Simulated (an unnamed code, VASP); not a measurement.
**Cross-check of CoO between VASP and the unnamed code**

Aim: how closely do two programs agree when they are given the same cell, functional and k mesh? The cell is taken from a series of runs on this material, whose earlier steps may have relaxed or scaled it; both programs get it as it stands.

Program: the unnamed code. Level of theory: plane waves, with VASP 6.6.1 beside it; single point at r2SCAN. Results are calculated unless marked as measured.

In doubt: on Fe and Co compounds r2SCAN can change the orbital order between nearby geometries, unless the shell is half filled, which bears on forces and vibrations.

### 1. The structure

The structure is cubic, space group Fm-3m (No. 225). The conventional cell has a = 4.209 Å, b = 4.209 Å, c = 4.209 Å, α = 90.00°, β = 90.00°, γ = 90.00°. Nearest to Co lie 6 O at 2.10 Å. O has 6 Co at 2.10 Å nearest. Farther neighbours and most contacts between anions are not listed.

Coordinates:

```cif
data_structure
_symmetry_space_group_name_H-M 'P 1'
_symmetry_Int_Tables_number 1
_cell_length_a 2.9761
_cell_length_b 2.9761
_cell_length_c 2.9761
_cell_angle_alpha 60.000
_cell_angle_beta 60.000
_cell_angle_gamma 60.000
_cell_volume 18.64
loop_
_atom_site_label
_atom_site_type_symbol
_atom_site_fract_x
_atom_site_fract_y
_atom_site_fract_z
_atom_site_occupancy
Co1 Co 0.00000 0.00000 0.00000 1
O2 O 0.50000 0.50000 0.50000 1
```

### 2. The unnamed code: single point, r2SCAN

The unnamed code runs on its default PAW (the set named soft_2) files.

With cell and atoms fixed, the geometry can't cause a difference; cores, projectors, grids and the points listed under the comparison can.

The input, input.yaml:

```yaml
crystal:
  lattice:
    - [0.0, 2.104431548, 2.104431548]
    - [2.104431548, 0.0, 2.104431548]
    - [2.104431548, 2.104431548, 0.0]
  atoms:
    - { symbol: Co, position: [0.0, 0.0, 0.0], spin: 2.689 }
    - { symbol: O, position: [0.5, 0.5, 0.5], spin: 0.294 }
hamiltonian:
  xc: r2scan
  pseudopotentials: { kind: paw }
magnetization:
  spin_polarized: true
kpoints:
  mp_grid: { grid: [9, 9, 9] }
scf:
  occupations: { method: gaussian, width: 0.05 }
  n_extra_bands: 7
output:
  forces: true
  stress: true
  eigenvalues: true
```

Launch:

```sh
$ dft run input.yaml --threads 2 --pin off --max-ram 4608MiB --backend cpu --events-out ev --progress --plain --runs-dir out
```

Numbers of over 12 decimals in the logs are rounded to 6 here.

Log:

```text
scf.n_extra_bands = 7 over 12 filled bands (N_el = 23.0): the run solves 19 bands
Engine: dft, aarch64-unknown-linux-gnu
Pseudopotentials: kind: paw
Pseudopotential: Co, paw, valence charge 17, recommended cutoff 500 eV (meta_gga), Co.paw
Pseudopotential: O, paw, valence charge 6, recommended cutoff 500 eV (meta_gga), O.paw
Functional definition: r2SCAN
  parameter k0 = 0.174
  parameter k1 = 0.065
  parameter a1 = 4.9479
  exchange = r2scan_x(k0 = k0, k1 = k1, a1 = a1)
  correlation = r2scan_c
Crystal: 2 atoms, lattice volume = 18.640 Å³
Basis set: ecut = 500 eV, 459 PW (Γ), exchange–correlation on 96×96×96 points (64 copies of the dense FFT grid, shifted against one another)
Bands: 19, of which v1, the nominal top of the filled ones, is band 12 counted from 1 (11 counted from 0)
Symmetry: 48 space group operations
Space group: Fm-3m (ITA 225), of the structure as read, at distance tolerance 2.7e-5 Å
Magnetic group: BNS 225.116 (UNI 1618), of the structure as read, at distance tolerance 2.7e-5 Å
k-points: 35 of 729
Non-local potential: Co, projectors of the file, l = 0: 3, l = 1: 2, l = 2: 3, l = 3: 1
Non-local potential: O, projectors of the file, l = 0: 2, l = 1: 2, l = 2: 1
PAW form: soft (Blöchl's): semilocal exchange-correlation on the pseudo side does not see the compensation charge
PAW frozen core: Co, regenerated for the run's functional (the file was generated under x = pbe(κ = 0.804, μ = 0.219515), c = pbe(β = 0.066725))
PAW frozen core: O, regenerated for the run's functional (the file was generated under x = pbe(κ = 0.804, μ = 0.219515), c = pbe(β = 0.066725))
PAW one-centre angular grid: Co, 590 points (default); XC on 160 Gauss nodes
PAW one-centre angular grid: O, 302 points (default); XC on 160 Gauss nodes
Initial density: superposition of atomic densities (chi_scale 0.1, normalization cell, long waves kept (reshape's long-wave potential 0.00 eV rms))
Starting moments: Σ|m| = 2.983 μB on 2 of 2 sites
Initial wavefunctions: pseudopotential atomic-orbital guess
Functional: x = r2scan, c = r2scan; τ floored in thin density (d = 2e-4 eV/Å³)
SCF iter   1: F=—  HF=-5697.405106 eV  |F-HF|=—  |Δ(HF+E_count)|=         —  Δρ=1.10e-1 (↑1.10e-1 ↓1.07e-1)  dr2=6.09e0  dr2_τ=1.44e-2  dr2_m=1.05e-1  M=2.793 μB ∫|m|=2.797 μB  β_m=1.00  ethr=3.10e-3  ⟨swp⟩=5.5  Hψ=5672  notcnv=0  defer=14
Mixer restart at iter 1: flushing history
preconditioner: auto → none  [metal: Δε(μ)=0.027 eV  Ē_g=18.394 eV  σ=0.050 eV  W_gap=0.29  n_scr=8 (ndim 8)  ℏωp=33.3 eV  f_vac=0.000  D(μ)=1.98/eV (n_scr^D=26)  sad-step TF]
SCF iter   2: F=—  HF=-5697.651788 eV  |F-HF|=—  |Δ(HF+E_count)|=   2.47e-1  Δρ=5.28e-2 (↑5.28e-2 ↓4.59e-2)  dr2=1.40e0  dr2_τ=3.01e-2  dr2_m=2.93e-2  M=2.860 μB ∫|m|=2.882 μB  β_m=1.00  ethr=3.10e-3  ⟨swp⟩=2.9  Hψ=3305  notcnv=0  defer=107  κ⁻¹=1.0e0(r=1)
SCF iter   3: F=—  HF=-5698.352489 eV  |F-HF|=—  |Δ(HF+E_count)|=   7.01e-1  Δρ=2.18e-2 (↑2.05e-2 ↓2.18e-2)  dr2=9.78e-2  dr2_τ=4.41e-3  dr2_m=5.46e-3  M=2.979 μB ∫|m|=3.017 μB  β_m=1.00  ethr=3.10e-3  ⟨swp⟩=2.8  Hψ=2745  notcnv=0  defer=110  κ⁻¹=3.1e-2(r=2)
SCF iter   4: F=—  HF=-5698.741973 eV  |F-HF|=—  |Δ(HF+E_count)|=         —  Δρ=1.84e-2 (↑1.32e-2 ↓1.84e-2)  dr2=6.50e-2  dr2_τ=2.35e-3  dr2_m=4.52e-3  M=3.000 μB ∫|m|=3.040 μB  β_m=1.00  ethr=4.25e-4  ⟨swp⟩=2.1  Hψ=2559  notcnv=0  defer=113
Mixer restart at iter 4: flushing history
SCF iter   5: F=—  HF=-5698.982558 eV  |F-HF|=—  |Δ(HF+E_count)|=   2.41e-1  Δρ=1.23e-2 (↑9.75e-3 ↓1.23e-2)  dr2=3.85e-2  dr2_τ=1.20e-3  dr2_m=7.66e-4  M=3.000 μB ∫|m|=3.039 μB  β_m=1.00  ethr=2.83e-4  ⟨swp⟩=2.3  Hψ=2179  notcnv=0  defer=113  κ⁻¹=1.0e0(r=1)
SCF iter   6: F=—  HF=-5699.308080 eV  |F-HF|=—  |Δ(HF+E_count)|=   3.26e-1  Δρ=3.58e-3 (↑3.41e-3 ↓3.58e-3)  dr2=6.81e-3  dr2_τ=9.16e-5  dr2_m=5.01e-5  M=3.000 μB ∫|m|=3.034 μB  β_m=1.00  ethr=1.67e-4  ⟨swp⟩=2.9  Hψ=2586  notcnv=0  defer=113  κ⁻¹=4.0e-2(r=2)
SCF iter   7: F=—  HF=-5699.334461 eV  |F-HF|=—  |Δ(HF+E_count)|=   2.64e-2  Δρ=2.23e-3 (↑2.14e-3 ↓2.23e-3)  dr2=2.60e-3  dr2_τ=2.73e-5  dr2_m=9.50e-6  M=3.000 μB ∫|m|=3.032 μB  β_m=1.00  ethr=2.96e-5  ⟨swp⟩=2.5  Hψ=2867  notcnv=0  defer=113  κ⁻¹=1.5e-2(r=3)
SCF iter   8: F=—  HF=-5699.336480 eV  |F-HF|=—  |Δ(HF+E_count)|=   2.02e-3  Δρ=4.63e-4 (↑2.98e-4 ↓4.63e-4)  dr2=3.19e-5  dr2_τ=2.47e-6  dr2_m=4.05e-6  M=3.000 μB ∫|m|=3.032 μB  β_m=1.00  ethr=1.13e-5  ⟨swp⟩=2.0  Hψ=2198  notcnv=0  defer=113  κ⁻¹=1.7e-3(r=4)
[...]
SCF 2 converged in 7 iterations: F = -5699.402383 eV  dr2 = 1.13e-9
[...]
preconditioner: auto → none  [metal: Δε(μ)=0.004 eV  Ē_g=18.852 eV  σ=0.050 eV  W_gap=0.04  n_scr=8 (ndim 8)  ℏωp=33.3 eV  f_vac=0.000  D(μ)=3.37/eV (n_scr^D=58)]
[...]
SCF 3 converged in 2 iterations: F = -5699.402383 eV  dr2 = 1.59e-10
Symmetry: 4 space group operations
k-points: 205 of 729
[...]
SCF 4 converged in 6 iterations: F = -5699.568655 eV  dr2 = 2.65e-8
  greatest PAW one-centre occupation: 1.007 electrons in one spin orbital (limit 2), on the Co atom at site 0 (counted from 0), in its partial waves of l = 1
iter 1 solved again at ethr=1.15e-10 eV; its pass at ethr=3.10e-3 eV (dr2=2.66e-8 eV) is discarded
SCF iter   1: F=-5699.568655 eV  HF=-5699.568655 eV  |F-HF|=3.41e-8  |Δ(HF+E_count)|=         —  Δρ=1.58e-5 (↑1.58e-5 ↓7.85e-6)  dr2=2.65e-8  dr2_τ=2.31e-9  dr2_m=8.32e-9  M=3.000 μB ∫|m|=3.023 μB  β_m=1.20  ethr=1.15e-10  ⟨swp⟩=1.8  Hψ=38075  notcnv=0
preconditioner: auto → none  [insulator: Δε(μ)=0.291 eV  Ē_g=18.879 eV  σ=0.050 eV  W_gap=1.00  n_scr=8 (ndim 8)  ℏωp=33.3 eV  f_vac=0.000  D(μ)=0.00/eV (n_scr^D=0)  ε∞_Penn≈4.1]
SCF iter   2: F=-5699.568655 eV  HF=-5699.568655 eV  |F-HF|=2.81e-9  |Δ(HF+E_count)|=   1.00e-8  Δρ=5.23e-6 (↑4.06e-6 ↓5.23e-6)  dr2=7.01e-9  dr2_τ=4.13e-10  dr2_m=4.33e-10  M=3.000 μB ∫|m|=3.023 μB  ethr=1.15e-10  ⟨swp⟩=5.2  Hψ=28778  notcnv=0
SCF 5 converged in 2 iterations: F = -5699.568655 eV  dr2 = 7.01e-9
Symmetry: 12 space group operations
k-points: 85 of 729
iter 1 solved again at ethr=1.75e-10 eV; its pass at ethr=4.35e-6 eV (dr2=4.03e-8 eV) is discarded
SCF iter   1: F=—  HF=-5699.336569 eV  |F-HF|=—  |Δ(HF+E_count)|=         —  Δρ=5.81e-6 (↑3.67e-6 ↓5.81e-6)  dr2=6.85e-9  dr2_τ=2.89e-10  dr2_m=5.00e-10  M=3.000 μB ∫|m|=3.032 μB  ethr=1.75e-10  ⟨swp⟩=1.1  Hψ=30321  notcnv=0
SCF iter   2: F=—  HF=-5699.367041 eV  |F-HF|=—  |Δ(HF+E_count)|=   3.05e-2  Δρ=1.59e-3 (↑1.59e-3 ↓1.02e-3)  dr2=4.47e-4  dr2_τ=2.67e-5  dr2_m=5.72e-5  M=3.000 μB ∫|m|=3.031 μB  ethr=4.35e-6  ⟨swp⟩=1.0  Hψ=18106  notcnv=0
SCF iter   3: F=—  HF=-5699.367094 eV  |F-HF|=—  |Δ(HF+E_count)|=   5.27e-5  Δρ=3.19e-4 (↑2.76e-4 ↓3.19e-4)  dr2=2.30e-5  dr2_τ=8.09e-7  dr2_m=4.23e-7  M=3.000 μB ∫|m|=3.031 μB  ethr=3.32e-6  ⟨swp⟩=1.0  Hψ=9492  notcnv=0
SCF iter   4: F=—  HF=-5699.367083 eV  |F-HF|=—  |Δ(HF+E_count)|=   1.10e-5  Δρ=4.43e-5 (↑4.25e-5 ↓4.43e-5)  dr2=9.87e-7  dr2_τ=2.50e-8  dr2_m=1.34e-8  M=3.000 μB ∫|m|=3.031 μB  ethr=1.93e-7  ⟨swp⟩=1.0  Hψ=7140  notcnv=0
an SCF from an earlier converged SCF that another search, or another magnetic order, replaced, along what its orbitals showed of its open shells (or to have them read), with 36 of the crystal's symmetry operations given up (85 k-points in place of 35), reached no lower state that the run goes on to. This is no proof of a minimum
Symmetry: 2 space group operations
k-points: 365 of 729
iter 1 solved again at ethr=2.14e-10 eV; its pass at ethr=4.35e-6 eV (dr2=4.93e-8 eV) is discarded
SCF iter   1: F=-5699.568655 eV  HF=-5699.568655 eV  |F-HF|=2.81e-9  |Δ(HF+E_count)|=         —  Δρ=5.23e-6 (↑4.06e-6 ↓5.23e-6)  dr2=7.00e-9  dr2_τ=4.13e-10  dr2_m=4.33e-10  M=3.000 μB ∫|m|=3.023 μB  ethr=2.14e-10  ⟨swp⟩=1.1  Hψ=130067  notcnv=0
an SCF along what the orbitals of the run's state read of its open shells (or to have them read: on a GPU, or by another smearing), with 46 of the crystal's symmetry operations given up (365 k-points in place of 35), reached no lower state that the run goes on to. This is no proof of a minimum
SCF converged after 2 iterations
Stability not told: the lowest value that the SCF's own minimisation read on its close, 1.1e-1 (residual 3.9e-4), is positive but too near zero to vouch for directions that it does not look along: no lower mode is shown, and none is ruled out
Magnetization: 3.0000 μB (13.0000 up, 10.0000 down)
Absolute magnetization: 3.0207 μB (∫|ρ↑−ρ↓|, with the PAW one-centre terms)
Spin contamination: 0.0053 ħ² per cell (⟨S²⟩ above its minimum at these occupations)
Per-site moments (μB) at R_I (Å): [(2.591890, 0.868078), (0.281847, 0.868078)]
Free energy (F): -5699.568655 eV
Harris-Foulkes:  -5699.568655 eV  (|F-HF|=2.81e-9)
Internal energy: -5699.568655 eV  (E = F + TS)
E sigma→0 (E₀):  -5699.568655 eV
Entropy (-TS):   -0.000000 eV (-0.000 meV/atom)
Fermi energy:    14.504319 eV
--- Per-component energies (eV) ---
  E_band       = -318.325528
  E_kinetic    = 620.336729
  E_local      = -3386.129765  (includes V_loc(G=0)·N_el)
  E_nonlocal   = 518.198108
  E_hartree    = 1394.751498
  E_xc         = -227.558550
  E_vxc        = -329.521397  (∫ρ·V_xc dr)
  E_paw        = -1689.576047  (= ΣΔE_a)
  E_vpaw       = -551.271731  (= ΣTr[D̂ρ^β])
  E_aug_tail   = 0.001048  (compensation charges beyond the density's cutoff)
  E_vtau       = 20.560301  (kinetic-family band-sum trace: ∫τ·v_τ [+ j·A + Jᵃ·Aᵃ] dr)
  E_ewald      = -2929.264529
  E_core_change = -0.327147  (= ΣΔE_core)
  E_smearing   = -0.000000  (= −TS)
  E_closure    = 0.000000  (closes the sum)
  Σ components = -5699.568655   (vs F -5699.568655, Δ=0.00e0)
--- Forces (eV/Å), atoms counted from 1 ---
  atom   1  Co     0.00000000     0.00000000    -0.00000000
  atom   2  O      0.00000000     0.00000000     0.00000000
  max |Σ_I F_I| component: 3.16e-30 eV/Å
--- Stress (GPa, compression-positive) ---
        6.181704      -0.689506       0.689506
       -0.688449       6.176584       0.687555
        0.688449       0.687555       6.176584
  P = ⅓ Tr σ = 6.1783 GPa (61.783 kbar)
--- Band table (eV; the first three rows and the last of 410) ---
  k-point 0 ↑: bands = [... 8 lower, 11.0035, 11.0874, 11.0875, 11.2624, 11.2626, 15.9665, 31.9689, 33.1209, ... 3 higher]
  k-point 1 ↑: bands = [... 8 lower, 10.8258, 11.3199, 11.3200, 11.9779, 11.9780, 16.7835, 29.7469, 33.0621, ... 3 higher]
  k-point 2 ↑: bands = [... 8 lower, 10.8953, 11.5502, 11.5503, 12.9946, 12.9948, 18.3267, 27.1781, 31.5141, ... 3 higher]
  k-point 204 ↓: bands = [... 8 lower, 13.5213, 14.1509, 15.6063, 16.5994, 17.3883, 23.5388, 25.6128, 26.7866, ... 3 higher]
```

It took 98 s on 2 threads of Arm Neoverse V1, shared host; peak memory 0.81 GiB.

Reading the cycles: dr2 is the Hartree energy of the density residual (eV), the measure of convergence; HF is the Harris–Foulkes estimate of the energy, which meets the free energy F at convergence.

The run ends at a pressure of 6.18 GPa.

[end of part 1 of 2]

[Lines on the potential files, build, host, timing and source positions are cut from VASP's logs without a mark.]

[Logs are printed without paths, hosts, clocks, repeated set-up lines and the standing remarks that a program may print on its own settings, such as how far it seeks lower states.]

[Hosts, paths, dates, database ids (printed as entryN), source tags and the programs' standing remarks are cut or masked in the printed files.]
